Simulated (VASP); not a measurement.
**TaF3: single point with PBE+U**

The system is TaF3.

```
CELL_PARAMETERS angstrom
3.90120 0.00000 0.00000
0.00000 3.90120 0.00000
0.00000 0.00000 3.90120
ATOMIC_POSITIONS crystal
Ta 0.00000 0.00000 0.00000
F 0.50000 0.00000 0.00000
F 0.00000 0.50000 0.00000
F 0.00000 0.00000 0.50000
```

- Program: VASP 6.6.1
- Task: single point
- Functional: PBE
- Potentials or basis: VASP PAW PBE potentials, release 64 (Ta_pv, F)
- Cutoff: 520 eV
- k mesh: 5 × 5 × 5
- Occupations: gaussian, width 0.05 eV
- Spin: collinear spin, typed start
- Starting moments: [2.0, 0.0, 0.0, 0.0] μB
- Hubbard terms: Ta d U = 5.0 eV
- Dipole correction: no
- Further INCAR settings: ALGO = Fast; EDIFF = 1e-07; NBANDS = 28

```yaml
Pressure: 38.2 GPa
Band_gap_on_the_k_mesh: none (metal or under the smearing width)
Net_moment: 2.00 μB per cell
Site_moments: Ta +1.59; F +0.01 μB
Valence_electrons_inside_the_program's_atomic_spheres: Ta 9.03; F 6.19
```

Levels at points of the mesh, in eV from the Fermi level:
Spin up:
```tsv
k point	band 14	band 15	band 16	band 17	band 18	band 19	band 20	band 21	band 22	band 23
(0.00, 0.00, 0.00)	-8.70	-8.70	-2.08	-2.08	-2.08	-0.32	3.78	3.78	8.81	9.02
```
Spin down:
| k point | band 13 | band 14 | band 15 | band 16 | band 17 | band 18 |
| --- | --- | --- | --- | --- | --- | --- |
| (0.00, 0.00, 0.00) | -8.64 | -8.64 | -8.64 | 0.03 | 1.61 | 1.61 |

Eigenvalues of the final occupation matrices:
| site | spin | trace | eigenvalues |
| --- | --- | --- | --- |
| site 1 d | 1 | 2.08 | 0.18 0.18 0.57 0.57 0.57 |
| site 1 d | 2 | 0.49 | 0.05 0.05 0.05 0.17 0.17 |

It took 34 s on 1 thread of Intel(R) Xeon(R) Platinum 8488C (Sapphire Rapids) (shared host), peak memory 0.19 GiB.

Caveat: the pressure on the cell as given is tens of GPa. Spin-orbit coupling is left out, which matters for the levels of Ta.
